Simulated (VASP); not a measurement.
**Shielding tensors and field gradients of AlAs**

Wanted: the shieldings and field gradients at the nuclei of AlAs. The cell is of the zinc-blende type, one of the forms listed for this formula. The start is a cell from a database of measured crystal structures.

Program: VASP 6.6.1. Level of theory: LDA; plane waves and PAW (As, Al), in the first sound run; inputs show where later runs differ. Results are calculated unless marked as measured.

Most raw output is cut from this account.

### Step 1. Set-up

Symmetry: F-43m, No. 216, cubic system. Conventional cell: a = 5.661 Å, b = 5.661 Å, c = 5.661 Å, α = 90.00°, β = 90.00°, γ = 90.00°. Nearest to As lie 4 Al at 2.45 Å. Nearest to Al lie 4 As at 2.45 Å. Farther neighbours are not listed.

Structure file:

```xyz
2
Lattice="0.0000 2.8304 2.8304 2.8304 0.0000 2.8304 2.8304 2.8304 0.0000" Properties=species:S:1:pos:R:3 pbc="T T T"
As    4.2456    4.2456    4.2456
Al    0.0000    0.0000    0.0000
```

### Step 2. Ground state

Linear response needs an insulator, so the gap is checked first.

The input, INCAR:

```
SYSTEM = AlAs
PREC = Accurate
ENCUT = 400
EDIFF = 1E-07
NELM = 100
ISMEAR = 0
SIGMA = 0.01
LREAL = .FALSE.
ALGO = Normal
GGA = CA
NBANDS = 10
LORBIT = 11
LWAVE = .FALSE.
LCHARG = .FALSE.
KPAR = 2
```

The input, POSCAR:

```
AlAs
1.0
    0.0000000000      2.8304000000      2.8304000000
    2.8304000000      0.0000000000      2.8304000000
    2.8304000000      2.8304000000      0.0000000000
As Al
1 1
Direct
    0.7500000000      0.7500000000      0.7500000000
    0.0000000000      0.0000000000      0.0000000000
```

The input, KPOINTS:

```
Automatic mesh
0
Gamma
7 7 7
0 0 0
```

The projector-augmented-wave data sets are As and Al (PBE family, release 64).

On the command line:

```console
$ mpirun -np 2 vasp_std
```

The job ended after 2 s (2 MPI ranks of AMD EPYC 9R45, shared host; peak memory 0.21 GiB).

The gap is read on the k-mesh alone, so it is an upper bound where the band edges lie off the mesh. The PAW data sets were made with PBE, though LDA sets exist; this is a small mismatch.

This step gave:

| Quantity | Value |
| --- | --- |
| free energy (TOTEN) | -10.51 eV |
| Fermi energy | 3.768 eV |
| pressure | -0.6258 GPa |
| gap on the k-mesh | 1.443 eV |
| least direct gap on the k-mesh | 1.897 eV |

The cell has a gap of 1.44 eV on this mesh. Spin-orbit coupling is left out, which can shift or reorder these edges.

### Step 3. Shielding tensors

This step: chemical shifts by linear response (GIPAW), LDA; plane waves and PAW (As, Al) (VASP 6.6.1).

LCHIMAG computes the induced currents by linear response. It needs tightly converged orbitals and a cutoff well above the default; LEFG adds the field gradients at no cost.

The input, INCAR:

```
SYSTEM = AlAs
PREC = Accurate
ENCUT = 340
EDIFF = 1E-09
NELM = 100
ISMEAR = 0
SIGMA = 0.01
LREAL = .FALSE.
ALGO = Normal
GGA = CA
NBANDS = 10
LWAVE = .FALSE.
LCHARG = .FALSE.
KPAR = 2
LCHIMAG = .TRUE.
LEFG = .TRUE.
DQ = 0.001
ICHIBARE = 1
LNMR_SYM_RED = .TRUE.
```

POSCAR is that of step 2.

The input, KPOINTS:

```
Automatic mesh
0
Gamma
12 12 12
0 0 0
```

The projector-augmented-wave data sets are As and Al (LDA family, release 64).

On the command line:

```console
$ mpirun -np 2 vasp_std
```

Run time: 2.4 min. Hardware: 2 MPI ranks; peak memory 0.39 GiB; 4.3 min of CPU time.

This step gave:

| Quantity | Value |
| --- | --- |
| Fermi energy | 3.849 eV |
| pressure | -0.9234 GPa |
| gap on the k-mesh | 1.340 eV |
| least direct gap on the k-mesh | 1.883 eV |

Valence and core; the G = 0 term is that of a spherical sample. NMR shielding, by row:

| atom | isotropic shielding (ppm) | span (ppm) | skew | isotropic shielding without the G = 0 term (ppm) |
| --- | --- | --- | --- | --- |
| As1 | 1477 | 0 | - | 1466 |
| Al2 | 384.5 | 0 | - | 372.8 |

Electric field gradients, by row:

```csv
atom,Vxx (V/Å²),Vyy (V/Å²),Vzz (V/Å²),asymmetry
As1,0,0,-0.001,-
Al2,0,0,0,-
```

### Step 4. Outcome

```json
{
  "As, isotropic shielding": "1477.2 ppm",
  "Al, isotropic shielding": "384.5 ppm"
}
```

In words: At LDA the isotropic shieldings are As 1477.2 ppm; Al 384.5 ppm. In the first run all tensors are isotropic to 0.5 ppm, as the cubic site symmetry asks. In the undistorted cell the field gradients vanish by symmetry; what its table shows is numerical noise. Shifts were not obtained, since a shift is the shielding of a reference compound, computed alike, less these values. The G = 0 term is the part set by the sample's shape, taken here for a sphere. No finer mesh was run. The cell is of the zinc-blende type, one of the forms listed for this formula.

[Lines on the potential files, build, host, timing and source positions are cut from VASP's logs without a mark.]

[Logs are printed without paths, hosts, clocks, repeated set-up lines and the standing remarks that a program may print on its own settings, such as how far it seeks lower states.]

[Hosts, paths, dates, database ids (printed as entryN), source tags and the programs' standing remarks are cut or masked in the printed files.]
